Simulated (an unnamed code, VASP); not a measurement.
# ZnWO4: VASP beside the unnamed code, part 2 of 2

One calculation is typed for both programs; each brings its own data sets. How far apart do they land? The cell is taken from a series of runs on this material, whose earlier steps may have relaxed, scaled, displaced or heated it; both programs get it as it stands.

VASP 6.6.1 and the unnamed code.

So far: The starting structure; the unnamed code: relaxation of cell and atoms, PBE with D3(BJ).

## Step 3: VASP: relaxation of cell and atoms, PBE with D3(BJ)

Level of this step: PBE with D3(BJ), no spin polarisation; plane waves and PAW (Zn, W, O) (VASP).

The same cell, functional, mesh and smearing now go to VASP, with its own data sets.

Lines of VASP's logs that name or quote its potential files are left out.

File INCAR:

```
SYSTEM = ZnWO4
PREC = Accurate
ENCUT = 600
EDIFF = 1E-07
NELM = 120
ISMEAR = 0
SIGMA = 0.02
LREAL = .FALSE.
ALGO = Normal
GGA = PE
IVDW = 12
NBANDS = 54
LASPH = .TRUE.
LORBIT = 11
LWAVE = .FALSE.
LCHARG = .FALSE.
ISIF = 3
IBRION = 2
NSW = 80
EDIFFG = -0.005
GGA_COMPAT = .FALSE.
NELMIN = 4
EFERMI = MIDGAP
KPAR = 2
```

File POSCAR:

```
ZnWO4
1.0
    4.6986000000      0.0000000000      0.0000000000
    0.0000000000      5.7293000000      0.0000000000
   -0.0529880000      0.0000000000      4.9364160000
Zn W O
2 2 8
Direct
    0.5000000000      0.6839999651      0.2500000000
    0.5000000000      0.3160000349      0.7500000000
    0.0000000000      0.1825800709      0.2500000000
    0.0000000000      0.8174199291      0.7500000000
    0.2168998555      0.1050999249      0.9362999391
    0.7830999294      0.1050999249      0.5636998584
    0.7830999316      0.8949000751      0.0637000609
    0.2168998555      0.8949000751      0.4362999391
    0.2565000227      0.3777000681      0.3996000337
    0.7434999773      0.3777000681      0.1003999663
    0.7434999773      0.6222999319      0.6003999663
    0.2565000204      0.6222999319      0.8995998311
```

File KPOINTS:

```
Automatic mesh
0
Gamma
4 4 4
0 0 0
```

The projector-augmented-wave data sets are Zn, W and O (PBE family, release 64).

Started as:

```console
$ mpirun -np 2 vasp_std
```

Numbers of over 12 decimals in the logs are rounded to 6 here.

The program printed:

```text
[banner, memory and clock lines left out]
running    2 mpi-ranks, on    1 nodes
 distrk:  each k-point on    1 cores,    2 groups
 distr:  one band on    1 cores,    1 groups

 POSCAR found type information on POSCAR ZnW O
 POSCAR found :  3 types and      12 ions
 LDA part: xc-table for (Slater+PW92), standard interpolation
 POSCAR, INCAR and KPOINTS ok, starting setup
 FFT: planning ... GRIDC
 FFT: planning ... GRID_SOFT
 FFT: planning ... GRID
 WAVECAR not read
 entering main loop
       N       E                     dE             d eps       ncg     rms          rms(c)
DAV:   1     0.104824630497E+04    0.10482E+04   -0.44049E+04  3240   0.204E+03
DAV:   2     0.656704271639E+02   -0.98258E+03   -0.92395E+03  3416   0.544E+02
DAV:   3    -0.102652492667E+03   -0.16832E+03   -0.16370E+03  3574   0.214E+02
DAV:   4    -0.111331361845E+03   -0.86789E+01   -0.85932E+01  3816   0.527E+01
DAV:   5    -0.111478463923E+03   -0.14710E+00   -0.14669E+00  3842   0.699E+00    0.743E+01
DAV:   6    -0.915746508355E+02    0.19904E+02   -0.83892E+01  4834   0.720E+01    0.184E+01
DAV:   7    -0.911091578450E+02    0.46549E+00   -0.15258E+01  4150   0.245E+01    0.254E+01
DAV:   8    -0.906414236561E+02    0.46773E+00   -0.15855E+00  4042   0.152E+01    0.349E+00
DAV:   9    -0.906181736988E+02    0.23250E-01   -0.31556E-01  4650   0.101E+01    0.838E-01
DAV:  10    -0.906218986911E+02   -0.37250E-02   -0.55863E-02  3744   0.152E+00    0.280E-01
DAV:  11    -0.906224976476E+02   -0.59896E-03   -0.77853E-03  3956   0.480E-01    0.240E-01
DAV:  12    -0.906225330358E+02   -0.35388E-04   -0.10588E-03  4706   0.325E-01    0.838E-02
DAV:  13    -0.906226584529E+02   -0.12542E-03   -0.42666E-04  4444   0.214E-01    0.442E-02
DAV:  14    -0.906226506915E+02    0.77614E-05   -0.87012E-05  4392   0.722E-02    0.310E-02
DAV:  15    -0.906226519056E+02   -0.12141E-05   -0.75686E-06  4660   0.335E-02    0.929E-03
DAV:  16    -0.906226530986E+02   -0.11930E-05   -0.63423E-06  4552   0.276E-02    0.124E-02
DAV:  17    -0.906226526889E+02    0.40973E-06   -0.18395E-06  4418   0.172E-02    0.148E-03
DAV:  18    -0.906226526628E+02    0.26133E-07   -0.20122E-07  2426   0.333E-03
   1 F= -.93104843E+02 E0= -.93104843E+02  d E =-.931048E+02
[... from here on, the cycles between the ionic steps are left out ...]
   2 F= -.93024212E+02 E0= -.93024212E+02  d E =0.806305E-01
   3 F= -.93118268E+02 E0= -.93118268E+02  d E =-.134248E-01
  13 F= -.93124393E+02 E0= -.93124393E+02  d E =-.911757E-04
  14 F= -.93124424E+02 E0= -.93124424E+02  d E =-.122279E-03
  15 F= -.93124420E+02 E0= -.93124420E+02  d E =-.117824E-03
  16 F= -.93124433E+02 E0= -.93124433E+02  d E =-.131345E-03
  17 F= -.93124494E+02 E0= -.93124494E+02  d E =-.602178E-04
  18 F= -.93124576E+02 E0= -.93124576E+02  d E =-.142632E-03
  19 F= -.93124576E+02 E0= -.93124576E+02  d E =-.142939E-03
  20 F= -.93124589E+02 E0= -.93124589E+02  d E =-.127792E-04
  21 F= -.93124590E+02 E0= -.93124590E+02  d E =-.137495E-04
  22 F= -.93124591E+02 E0= -.93124591E+02  d E =-.142498E-04
  23 F= -.93124600E+02 E0= -.93124600E+02  d E =-.950115E-05
 ZBRENT: can't locate minimum, use default step
 trial-energy change:   -0.000010  1 .order   -0.000009   -0.000010   -0.000008
 step:   0.7126(harm=  0.9769)  dis= 0.00051  next Energy=   -93.124618 (dE=-0.277E-04)
 bond charge predicted
       N       E                     dE             d eps       ncg     rms          rms(c)
DAV:   1    -0.906634615470E+02    0.41879E-04   -0.11091E-02  3240   0.528E-01    0.382E-02
DAV:   2    -0.906634674259E+02   -0.58789E-05   -0.21422E-04  3552   0.936E-02    0.265E-02
DAV:   3    -0.906634607657E+02    0.66602E-05   -0.60488E-06  4560   0.238E-02    0.103E-02
DAV:   4    -0.906634594082E+02    0.13575E-05   -0.36795E-06  4408   0.155E-02    0.381E-03
DAV:   5    -0.906634594268E+02   -0.18588E-07   -0.70361E-07  3528   0.487E-03
  24 F= -.93124616E+02 E0= -.93124616E+02  d E =-.257386E-04
 curvature:  -1.42 expect dE=-0.885E-05 dE for cont linesearch -0.117E-05
 trial: gam=-0.02309 g(F)=  0.511E-05 g(S)=  0.114E-05 ort = 0.124E-04 (trialstep = 0.285E+00)
 search vector abs. value=  0.577E-05
 reached required accuracy - stopping structural energy minimisation
```

Parts of OUTCAR (step 3):

```text
ion  position               nearest neighbor table
   1  0.500  0.684  0.250-   7 2.03   8 2.03  11 2.09  12 2.09   9 2.23  10 2.23
   2  0.500  0.316  0.750-   6 2.03   5 2.03   9 2.09  10 2.09  12 2.23  11 2.23
   3  0.000  0.183  0.250-   9 1.80  10 1.80   6 1.92   5 1.92   8 2.14   7 2.14   4 3.24   4 3.24

  LATTYP: Found a simple monoclinic cell.
 ALAT       =     4.6986000000
 B/A-ratio  =     1.2193632146
 C/A-ratio  =     1.0506747502
 COS(beta)  =    -0.0107334851

 Subroutine GETGRP returns: Found  4 space group operations
 (whereof  2 operations were pure point group operations)

The static configuration has the point symmetry S_2 .
 The point group associated with its full space group is C_2h.

 Found     30 irreducible k-points:

   k-points           NKPTS =     30   k-points in BZ     NKDIM =     30   number of bands    NBANDS=     54

   dimension x,y,z NGX =    40 NGY =   48 NGZ =   40
   dimension x,y,z NGXF=    80 NGYF=   96 NGZF=   80

   ENCUT  =  600.0 eV  44.10 Ry    6.64 a.u.   9.38 11.44  9.86*2*pi/ulx,y,z

   NELECT =      84.0000    total number of electrons

 k-points in reciprocal lattice and weights: Automatic mesh
   0.00000000  0.00000000  0.00000000       0.016
   0.25000000  0.00000000  0.00000000       0.031
   0.50000000  0.00000000  0.00000000       0.016
   0.00000000  0.25000000  0.00000000       0.031
   0.25000000  0.25000000  0.00000000       0.062
   0.50000000  0.25000000  0.00000000       0.031
   0.00000000  0.50000000  0.00000000       0.016
   0.25000000  0.50000000  0.00000000       0.031
   0.50000000  0.50000000  0.00000000       0.016
[...]
0.25000000  0.50000000  0.50000000       0.031
   0.50000000  0.50000000  0.50000000       0.016

 Edisp (eV)   -2.46110

 average (electrostatic) potential at core
       1 -34.7330       2 -34.7330       3 -44.3403       4 -44.3403       5 -72.0290
       6 -72.0290       7 -72.0290       8 -72.0290       9 -72.3029      10 -72.3029
      11 -72.3029      12 -72.3029

 E-fermi :   3.2227

 k-point     1 :       0.0000    0.0000    0.0000
  band No.  band energies     occupation
    ...
     38       1.0101      2.00000
     39       1.1296      2.00000
     40       1.4777      2.00000
     41       1.5390      2.00000
     42       1.6020      2.00000
     43       5.0694      0.00000
     44       5.5038      0.00000
     45       5.5044      0.00000
     46       5.5159      0.00000
     47       6.2216      0.00000
    ...

 k-point     2 :       0.2500    0.0000    0.0000
  band No.  band energies     occupation
    ...
     38       0.9905      2.00000
     39       1.1515      2.00000
     40       1.2524      2.00000
     41       1.6140      2.00000
     42       1.6422      2.00000
     43       5.1764      0.00000
     44       5.3691      0.00000
     45       5.4053      0.00000
     46       5.5771      0.00000
     47       6.2744      0.00000
    ...

 k-point     3 :       0.5000    0.0000    0.0000
  band No.  band energies     occupation
    ...
     38       1.1134      2.00000
     39       1.4043      2.00000
     40       1.5780      2.00000
     41       1.6483      2.00000
     42       1.6814      2.00000
     43       5.2560      0.00000
     44       5.3123      0.00000
     45       5.3187      0.00000
     46       5.7537      0.00000
     47       5.9244      0.00000
    ...

 Edisp (eV)   -2.46116

  Total       0.01098     0.00235    -0.01221     0.00000     0.00000    -0.00188
  in kB       0.13130     0.02804    -0.14605     0.00000     0.00000    -0.02249
  external pressure =        0.00 kB  Pullay stress =        0.00 kB

  energy-cutoff  :      600.00
  volume of cell :      133.99
      direct lattice vectors                 reciprocal lattice vectors
     4.699204310  0.000000000 -0.000946348     0.212802451  0.000000000  0.002320448
     0.000000000  5.759241970  0.000000000     0.000000000  0.173633962  0.000000000
    -0.053986555  0.000000000  4.950970909     0.000040676  0.000000000  0.201981028

 POSITION                                       TOTAL-FORCE (eV/Angst)
 -----------------------------------------------------------------------------------
      2.33611      3.91135      1.23727         0.000000     -0.003651      0.000000
      2.30911      1.84789      3.71276         0.000000      0.003651      0.000000
     -0.01350      1.04113      1.23774         0.000000      0.001787      0.000000
     -0.04049      4.71812      3.71323         0.000000     -0.001787      0.000000
      0.97022      0.60477      4.63025         0.000888      0.000530     -0.001000
      3.64800      0.60477      2.79526        -0.000888      0.000530      0.001000
      3.67499      5.15447      0.31978        -0.000888     -0.000530      0.001000
      0.99722      5.15447      2.15476         0.000888     -0.000530     -0.001000
      1.18385      2.16800      1.99180         0.003484      0.000031     -0.002003
      3.48836      2.16800      0.48274        -0.003484      0.000031      0.002003
      3.46137      3.59125      2.95822        -0.003484     -0.000031      0.002003
      1.15686      3.59125      4.46729         0.003484     -0.000031     -0.002003
 -----------------------------------------------------------------------------------
    total drift:                                0.002330     -0.000067      0.002534

  FREE ENERGIE OF THE ION-ELECTRON SYSTEM (eV)
  ---------------------------------------------------
  free  energy   TOTEN  =       -93.1246163702 eV

  energy  without entropy=      -93.1246163702  energy(sigma->0) =      -93.12461637

 reached required accuracy - stopping structural energy minimisation

 total charge
# of ion       s       p       d       tot
------------------------------------------
    1        0.369   0.375   9.895  10.639
    2        0.369   0.375   9.895  10.639
    3        0.725   1.044   4.154   5.923
    4        0.725   1.044   4.154   5.923
    5        1.561   3.493   0.000   5.054
    6        1.561   3.493   0.000   5.054
    7        1.561   3.493   0.000   5.054
    8        1.561   3.493   0.000   5.054
    9        1.571   3.460   0.000   5.031
   10        1.571   3.460   0.000   5.031
   11        1.571   3.460   0.000   5.031
   12        1.571   3.460   0.000   5.031
--------------------------------------------------
tot         14.718  30.650  28.098  73.466

[... 3 further parts left out ...]
```

CONTCAR:

```
ZnWO4
   1.00000000000000
     4.6992043098419432    0.0000000000000000   -0.0009463477768104
     0.0000000000000000    5.7592419695500938    0.0000000000000000
    -0.0539865545605228    0.0000000000000000    4.9509709086510023
  Zn              W               O
     2     2     8
Direct
     0.5000000000000000    0.6791431223791102    0.2500000000000000
     0.5000000000000000    0.3208568776208897    0.7500000000000000
     0.0000000000000000    0.1807748907905633    0.2500000000000000
     0.0000000000000000    0.8192251092094366    0.7500000000000000
     0.2172100767573640    0.1050086660887272    0.9352614215279321
     0.7827897081426414    0.1050086660887272    0.5647383759720707
     0.7827897103426380    0.8949913339112727    0.0647385784720680
     0.2172100767573640    0.8949913339112727    0.4352614215279320
     0.2565478231752594    0.3764377231943006    0.4023546192067791
     0.7434521768247409    0.3764377231943006    0.0976453807932209
     0.7434521768247409    0.6235622768056990    0.5976453807932206
     0.2565478208752539    0.6235622768056990    0.9023544166067804
```

This run has no spin polarisation, so a moment on W, if there is one, isn't seen. The data set W keeps the semicore shell frozen, which is cheaper and a little less accurate.

## Step 4: Differences

Known differences besides the potentials themselves: the data sets hold 100 valence electrons in the unnamed code (on its default PAW (the set named soft_2) files) and 84 in VASP; the cutoff is 420 eV in the unnamed code and 600 eV in VASP; the unnamed code adds a Pulay correction to the stress that steers its cell, VASP none. Total energies have different zeros and are not compared.

Both answers:

```csv
quantity,unnamed code,VASP,difference
volume (Å³),133.72,133.99,-0.21 %
"edge a after relaxation, in the typed setting (Å)",4.696,4.699,-0.06 %
"edge b after relaxation, in the typed setting (Å)",5.765,5.759,+0.10 %
"edge c after relaxation, in the typed setting (Å)",4.939,4.951,-0.24 %
```

## Step 5: What came out

| Property | Result |
| --- | --- |
| difference in edge c after relaxation, in the typed setting (relaxation of cell and atoms, PBE with D3(BJ)) | -0.24 % |

What this shows: The difference in edge c after relaxation, in the typed setting is -0.24 % (relaxation of cell and atoms, PBE with D3(BJ)), within the 1.2 % picked in this series as the mark of a large difference, as far as the stopping tolerances let one tell. The data sets hold unlike numbers of valence electrons (100 in the unnamed code and 84 in VASP), so part of the differences may come from the potentials. 1 further pair of this series is not shown here. How closely two codes agree says nothing of how well the functional describes the real material.

[Lines on the potential files, build, host, timing and source positions are cut from VASP's logs without a mark.]

[Logs are printed without paths, hosts, clocks, repeated set-up lines and the standing remarks that a program may print on its own settings, such as how far it seeks lower states.]

[Hosts, paths, dates, database ids (printed as entryN), source tags and the programs' standing remarks are cut or masked in the printed files.]

[VASP runs that did not converge can be left out without a line of their own.]
